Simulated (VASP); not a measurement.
# Li3Mg (Fm-3m) in VASP: a series of runs

Li3Mg is run at these levels: PBEsol; tasks: single point, relaxation of volume and atoms at fixed shape.

Everything below comes from runs of VASP 6.6.1. Logs are shortened: lines on timing, memory, paths and dates and some standing lists are left out, and cuts for length are marked.

## (1) The cell of the first run

Symmetry: Fm-3m, No. 225, cubic system. Conventional cell: a = 6.848 Å, b = 6.848 Å, c = 6.848 Å, α = 90.00°, β = 90.00°, γ = 90.00°. Li (site symmetry -43m) has 10 Li at 2.97 to 3.42 Å and 4 Mg at 2.97 Å within 3.9 Å. Li (site symmetry m-3m) has 8 Li at 2.97 Å and 6 Mg at 3.42 Å within 3.9 Å. Within 3.9 Å of Mg (site symmetry m-3m) lie 14 Li at 2.97 to 3.42 Å.

## (2) Single point, PBEsol

The input, INCAR:

```
PREC = Accurate ; ENCUT = 750
EDIFF = 1E-6 ; ISMEAR = -1
SIGMA = 0.1 ; LREAL = F
LASPH = T ; NELM = 120
ALGO = Normal ; ISIF = 2
LWAVE = F ; LCHARG = F
GGA = PS ; NBANDS = 14
GGA_COMPAT = F
```

The input, KPOINTS:

```
regular mesh
0
Gamma
  10 10 10
```

The input, POSCAR:

```
Li3Mg
1.0
    0.0000000000      3.4241214285      3.4241214285
    3.4241214285      0.0000000000      3.4241214285
    3.4241214285      3.4241214285      0.0000000000
Li Mg
3 1
Direct
    0.2500000000      0.2500000000      0.2500000000
    0.7500000000      0.7500000000      0.7500000000
    0.5000000000      0.5000000000      0.5000000000
    0.0000000000      0.0000000000      0.0000000000
```

Potentials or basis: VASP PAW PBE potentials, release 64 (Li_sv, Mg).

Run with:

```
$ cat potpaw_PBE.64/Li_sv/POTCAR potpaw_PBE.64/Mg/POTCAR > POTCAR
$ mpirun -np 1 vasp_std > vasp.out
```

OUTCAR:

```text
PREC = Accurate
   ENCUT = 750
   EDIFF = 1E-6
   ISMEAR = -1
   LREAL = F
   LASPH = T
   NELM = 120
   ISIF = 2
   GGA = PS

 ion  position               nearest neighbor table
   1  0.250  0.250  0.250-   4 2.97   4 2.97   4 2.97   4 2.97
   2  0.750  0.750  0.750-   4 2.97   4 2.97   4 2.97   4 2.97
   3  0.500  0.500  0.500-
   4  0.000  0.000  0.000-   2 2.97   2 2.97   2 2.97   1 2.97   2 2.97   1 2.97   1 2.97   1 2.97

  LATTYP: Found a face centered cubic cell.
 ALAT       =     6.8482428570

  Lattice vectors:

 A1 = (   0.0000000000,   3.4241214285,   3.4241214285)
 A2 = (   3.4241214285,   0.0000000000,   3.4241214285)
 A3 = (   3.4241214285,   3.4241214285,   0.0000000000)

Analysis of symmetry for initial positions (statically):
=====================================================================
 Subroutine PRICEL returns:
 Original cell was already a primitive cell.

 Routine SETGRP: Setting up the symmetry group for a
 face centered cubic supercell.

 Subroutine GETGRP returns: Found 48 space group operations
 (whereof 48 operations were pure point group operations)
 out of a pool of 48 trial point group operations.

The static configuration has the point symmetry O_h .

Analysis of symmetry for dynamics (positions and initial velocities):
=====================================================================
 Subroutine PRICEL returns:
 Original cell was already a primitive cell.

 Routine SETGRP: Setting up the symmetry group for a
 face centered cubic supercell.

 Subroutine GETGRP returns: Found 48 space group operations
 (whereof 48 operations were pure point group operations)
 out of a pool of 48 trial point group operations.

The dynamic configuration has the point symmetry O_h .

 Subroutine INISYM returns: Found 48 space group operations
 (whereof 48 operations are pure point group operations),
 and found     1 'primitive' translations

----------------------------------------------------------------------------------------

                                     Primitive cell

  volume of cell :      80.2930

  direct lattice vectors                    reciprocal lattice vectors
     0.000000000  3.424121428  3.424121428    -0.146022859  0.146022859  0.146022859
     3.424121428  0.000000000  3.424121428     0.146022859 -0.146022859  0.146022859
     3.424121428  3.424121428  0.000000000     0.146022859  0.146022859 -0.146022859

  length of vectors
     4.842438963  4.842438963  4.842438963     0.252919011  0.252919011  0.252919011

  position of ions in fractional coordinates (direct lattice)
     0.250000000  0.250000000  0.250000000
     0.750000000  0.750000000  0.750000000
     0.500000000  0.500000000  0.500000000
     0.000000000  0.000000000  0.000000000

  ion indices of the primitive-cell ions
   primitive index   ion index
                 1           1
                 2           2
                 3           3
                 4           4

----------------------------------------------------------------------------------------

 KPOINTS: regular mesh

Automatic generation of k-mesh.
 Grid dimensions read from file:
 generate k-points for:   10   10   10

 Generating k-lattice:

  Cartesian coordinates                     Fractional coordinates (reciprocal lattice)
    -0.014602286  0.014602286  0.014602286     0.100000000  0.000000000  0.000000000
     0.014602286 -0.014602286  0.014602286     0.000000000  0.100000000  0.000000000
     0.014602286  0.014602286 -0.014602286     0.000000000  0.000000000  0.100000000

  Length of vectors
     0.025291901  0.025291901  0.025291901

  Shift w.r.t. Gamma in fractional coordinates (k-lattice)
     0.000000000  0.000000000  0.000000000

 Subroutine IBZKPT returns following result:
 ===========================================

 Found     47 irreducible k-points:

 Following reciprocal coordinates:
            Coordinates               Weight
  0.000000  0.000000  0.000000      1.000000
  0.100000  0.000000  0.000000      8.000000
  0.200000  0.000000  0.000000      8.000000
  0.300000  0.000000  0.000000      8.000000
  0.400000  0.000000  0.000000      8.000000
  0.500000  0.000000  0.000000      4.000000
[... 16 lines left out ...]
  0.300000  0.300000  0.000000      6.000000
  0.400000  0.300000  0.000000     24.000000
 [... further k-points ...]
   k-points           NKPTS =     47   k-points in BZ     NKDIM =     47   number of bands    NBANDS=     14
   number of dos      NEDOS =    301   number of ions     NIONS =      4
   total plane-waves  NPLWV = 110592
   dimension x,y,z NGX =    48 NGY =   48 NGZ =   48
   dimension x,y,z NGXF=    96 NGYF=   96 NGZF=   96
   ions per type =               3   1
   NGX,Y,Z   is equivalent  to a cutoff of  16.48, 16.48, 16.48 a.u.
   NGXF,Y,Z  is equivalent  to a cutoff of  32.96, 32.96, 32.96 a.u.
 SYSTEM =  unknown system
   PREC   = accura    normal or accurate (medium, high low for compatibility)
   ISTART =      0    job   : 0-new  1-cont  2-samecut
   ICHARG =      2    charge: 1-file 2-atom 10-const
   ISPIN  =      1    spin polarized calculation?
   LNONCOLLINEAR =      F non collinear calculations
   LSORBIT =      F    spin-orbit coupling
   LASPH  =      T    aspherical Exc in radial PAW
   ENCUT  =  750.0 eV  55.12 Ry    7.42 a.u.  10.81 10.81 10.81*2*pi/ulx,y,z
   NELM   =    120;   NELMIN=  2; NELMDL= -5     # of ELM steps
   EDIFF  = 0.1E-05   stopping-criterion for ELM
   LREAL  =      F    real-space projection
   EDIFFG = 0.1E-04   stopping-criterion for IOM
   NSW    =      0    number of steps for IOM
   IBRION =     -1    ionic relax: 0-MD 1-quasi-New 2-CG
   NFREE  =      0    steps in history (QN), initial steepest desc. (CG)
   ISIF   =      2    stress and relaxation
   ISYM   =      2    0-nonsym 1-usesym 2-fastsym
   POTIM  = 0.5000    time-step for ionic-motion
   TEBEG  =    0.0;   TEEND  =   0.0 temperature during run
   PSTRESS=    0.0 pullay stress
   NELECT =      11.0000    total number of electrons
   NUPDOWN=      -1.0000    fix difference up-down
   EMIN   =  10.00;   EMAX   =-10.00  energy-range for DOS
   EFERMI =   0.00;   METHOD = LEGACY
   ISMEAR =    -1;   SIGMA  =   0.10  broadening in eV -4-tet -1-fermi 0-gaus
   EFERMI_NEDOS =   21; number of points for ismear=-14 and -15
   IALGO  =     38    algorithm
   IMIX   =      4    mixing-type and parameters
     AMIX     =   0.40;   BMIX     =  1.00
     AMIX_MAG =   1.60;   BMIX_MAG =  1.00
  volume/ion in A,a.u.               =      20.07       135.46
  Fermi-wavevector in a.u.,A,eV,Ry     =   0.843943  1.594821  9.690616  0.712240
  Thomas-Fermi vector in A             =   1.958892
   LORBIT       =      0    0 simple, 1 ext, 2 COOP (PROOUT), +10 PAW based schemes
   GGA     = PS    functional components
   LHFCALC =     F    Hartree Fock is set to
   AEXX    =    0.0000 exact exchange contribution
   IVDW    =     0    specifies the selected vdW correction
   LEPSILON=     F    determine dielectric tensor
   LRPA    =     F    only Hartree local field effects (RPA)
 non-spin polarized calculation
  energy-cutoff  :      750.00
  volume of cell :       80.29
 maximum number of plane-waves:      3766
 NGX is ok and might be reduce to    48
   NGX = 21   NGY = 21   NGZ = 21

 number of electron      11.0000004 magnetization

 Free energy of the ion-electron system (eV)
  ---------------------------------------------------
  ext. energy  EPLUGINS =         0.00000000
  ---------------------------------------------------
  free energy    TOTEN  =        -7.76252518 eV

  energy without entropy =       -7.69628200  energy(sigma->0) =       -7.72940359

 E-fermi :   1.1778     XC(G=0):  -7.5753

 val. band max:        1.1665031352   @ k =   0.4000   0.4000   0.0000
 cond. band min:       1.2181148460   @ k =   0.4000   0.3000   0.0000
 fundamental gap:      0.0516117107
 Fermi energy:         1.1777811807

 k-point     1 :       0.0000    0.0000    0.0000
  band No.  band energies     occupation
      1     -44.5221      2.00000
      2     -44.4494      2.00000
      3     -44.4464      2.00000
      4      -3.4759      2.00000
      5       4.0388      0.00000
      6       4.0388      0.00000
      7       4.0388      0.00000
      8       4.2175      0.00000
      9       4.2175      0.00000
     10       4.2175      0.00000
     11       6.5508      0.00000
     12       6.5508      0.00000
     13       6.5508      0.00000
     14       7.6272      0.00000

 k-point     2 :       0.1000    0.0000    0.0000
  band No.  band energies     occupation
      1     -44.5219      2.00000
      2     -44.4494      2.00000
      3     -44.4466      2.00000
      4      -3.3990      2.00000
      5       2.8578      0.00000
      6       3.5984      0.00000
      7       3.5984      0.00000
      8       4.8375      0.00000
      9       4.8375      0.00000
     10       5.1966      0.00000
     11       5.9393      0.00000
     12       5.9393      0.00000
     13       6.5429      0.00000
     14       7.9644      0.00000

 k-point     3 :       0.2000    0.0000    0.0000
  band No.  band energies     occupation
      1     -44.5214      2.00000
      2     -44.4495      2.00000
      3     -44.4469      2.00000
      4      -3.1696      2.00000
      5       1.6201      0.02370
      6       3.2618      0.00000
      7       3.2618      0.00000
      8       5.0489      0.00000
      9       5.0489      0.00000
     10       5.6804      0.00000
     11       5.7464      0.00000
     12       5.7464      0.00000
     13       6.7008      0.00000
     14       8.8263      0.00000
[... 324 lines left out ...]
 k-point    23 :       0.3000    0.3000    0.0000
  band No.  band energies     occupation
      1     -44.5205      2.00000
      2     -44.4497      2.00000
      3     -44.4475      2.00000
      4      -2.5563      2.00000
      5       1.5370      0.05359
      6       1.5370      0.05359
      7       1.7556      0.00617
      8       3.4450      0.00000
      9       3.9496      0.00000
     10       7.5785      0.00000
     11       7.5785      0.00000
     12       8.9328      0.00000
     13       8.9328      0.00000
     14       9.1321      0.00000

 k-point    24 :       0.4000    0.3000    0.0000
  band No.  band energies     occupation
      1     -44.5201      2.00000
      2     -44.4497      2.00000
      3     -44.4479      2.00000
      4      -2.1837      2.00000
      5       0.8405      1.93367
      6       1.2181      0.80102
      7       1.3825      0.22877
      8       3.5158      0.00000
      9       4.2298      0.00000
     10       7.3630      0.00000
     11       7.8557      0.00000
     12       9.3999      0.00000
     13       9.8158      0.00000
     14      10.2955      0.00000

 [... further k-points ...]

------------------------ aborting loop because EDIFF is reached ----------------------------------------

  FORCE on cell =-STRESS in cart. coord.  units (eV):
  Direction    XX          YY          ZZ          XY          YZ          ZX
  --------------------------------------------------------------------------------------
  -------------------------------------------------------------------------------------
  Total       -0.0546327     -0.0546327     -0.0546327      0.0000000      0.0000000     -0.0000000
  in kB       -1.0901486     -1.0901486     -1.0901486      0.0000000      0.0000000     -0.0000000
  external PRESSURE =      -1.0901486 kB  Pullay stress =       0.0000000 kB

 VOLUME and BASIS-vectors are now :
 -----------------------------------------------------------------------------
  energy-cutoff  :      750.00
  volume of cell :       80.29
      direct lattice vectors                 reciprocal lattice vectors
     0.000000000  3.424121428  3.424121428    -0.146022859  0.146022859  0.146022859
     3.424121428  0.000000000  3.424121428     0.146022859 -0.146022859  0.146022859
     3.424121428  3.424121428  0.000000000     0.146022859  0.146022859 -0.146022859

 POSITION                                       TOTAL-FORCE (eV/Angst)
 -----------------------------------------------------------------------------------
      1.71206      1.71206      1.71206         0.000000      0.000000      0.000000
      5.13618      5.13618      5.13618        -0.000000     -0.000000     -0.000000
      3.42412      3.42412      3.42412        -0.000000     -0.000000     -0.000000
      0.00000      0.00000      0.00000        -0.000000     -0.000000     -0.000000
 -----------------------------------------------------------------------------------
    total drift:                               -0.000000     -0.000000      0.000000

  FREE ENERGIE OF THE ION-ELECTRON SYSTEM (eV)
  ---------------------------------------------------
  free  energy   TOTEN  =        -7.7625251831 eV

  energy  without entropy=       -7.6962819981  energy(sigma->0) =       -7.72940359
```

It took 77 s on 1 thread of Intel Xeon 8259CL, shared host; peak memory 0.36 GiB.

What came out:

| Item | Value |
| --- | --- |
| Free energy | -7.7625 eV |
| Pressure | -0.1 GPa |
| Band gap on the k mesh | zero (an odd number of electrons rules out a gap without spin polarisation) |

Levels at points of the mesh, in eV from the Fermi level:
```csv
k point,band 1,band 2,band 3,band 4,band 5,band 6,band 7,band 8,band 9,band 10
"(0.00, 0.00, 0.00)",-45.70,-45.63,-45.62,-4.65,2.86,2.86,2.86,3.04,3.04,3.04
"(0.50, 0.00, 0.00)",-45.70,-45.63,-45.63,-3.12,-2.15,2.13,2.13,2.21,2.21,4.50
"(0.50, 0.50, 0.00)",-45.70,-45.63,-45.63,-2.45,-1.54,-0.13,-0.13,1.95,2.73,7.98
```

Caveat: the PAW data sets were made with another functional, which shifts forces and pressure a little.

## (3) Relaxation of volume and atoms at fixed shape, PBEsol

This run uses another cell than the first one, of 20.16 Å³/atom.

The input, INCAR:

```
SYSTEM = Li3Mg
PREC = Accurate ; ENCUT = 750
EDIFF = 1E-7 ; ISMEAR = -1
SIGMA = 0.1 ; LREAL = .FALSE.
LASPH = .TRUE. ; NELM = 120
ALGO = Normal ; ISIF = 8
LWAVE = .FALSE. ; LCHARG = .FALSE.
GGA = PS ; IBRION = 2
NSW = 80 ; EDIFFG = -0.03
GGA_COMPAT = .FALSE. ; NELMIN = 4
```

The input, KPOINTS:

```
Automatic mesh
0
G
  10 10 10
  0 0 0
```

The input, POSCAR:

```
Li3Mg
1.0
    0.0000000000      3.4288775000      3.4288775000
    3.4288775000      0.0000000000      3.4288775000
    3.4288775000      3.4288775000      0.0000000000
Li Mg
3 1
Direct
    0.2500000000      0.2500000000      0.2500000000
    0.7500000000      0.7500000000      0.7500000000
    0.5000000000      0.5000000000      0.5000000000
    0.0000000000      0.0000000000      0.0000000000
```

Potentials or basis: VASP PAW PBE potentials, release 64 (Li_sv, Mg).

Run with:

```
$ cat potpaw_PBE.64/Li_sv/POTCAR potpaw_PBE.64/Mg/POTCAR > POTCAR
$ mpirun -np 1 vasp_std > vasp.out
```

Run time: 60 s. Hardware: 1 thread of Intel Xeon 8259CL, shared host; peak memory 0.34 GiB.

It converged, with:

- Free energy: -7.7624 eV
- Pressure after relaxing: -0.2 GPa
- Band gap on the k mesh: zero (an odd number of electrons rules out a gap without spin polarisation)

Final structure:
```
CELL_PARAMETERS angstrom
0.00000 3.42888 3.42888
3.42888 0.00000 3.42888
3.42888 3.42888 0.00000
ATOMIC_POSITIONS crystal
Li 0.25000 0.25000 0.25000
Li 0.75000 0.75000 0.75000
Li 0.50000 0.50000 0.50000
Mg 0.00000 0.00000 0.00000
```

Levels at points of the mesh, in eV from the Fermi level:
```csv
k point,band 2,band 3,band 4,band 5,band 6,band 7,band 8,band 9
"(0.00, 0.00, 0.00)",-45.64,-45.63,-4.65,2.86,2.86,2.86,3.03,3.03
"(0.50, 0.00, 0.00)",-45.63,-45.63,-3.11,-2.14,2.13,2.13,2.21,2.21
"(0.50, 0.50, 0.00)",-45.64,-45.63,-2.45,-1.54,-0.13,-0.13,1.94,2.72
```

Caveat: the relaxation stopped at its first step, so nothing moved; the PAW data sets were made with another functional, which shifts forces and pressure a little.

The gap in the log of VASP goes by the Fermi energy; the results here count the filled bands.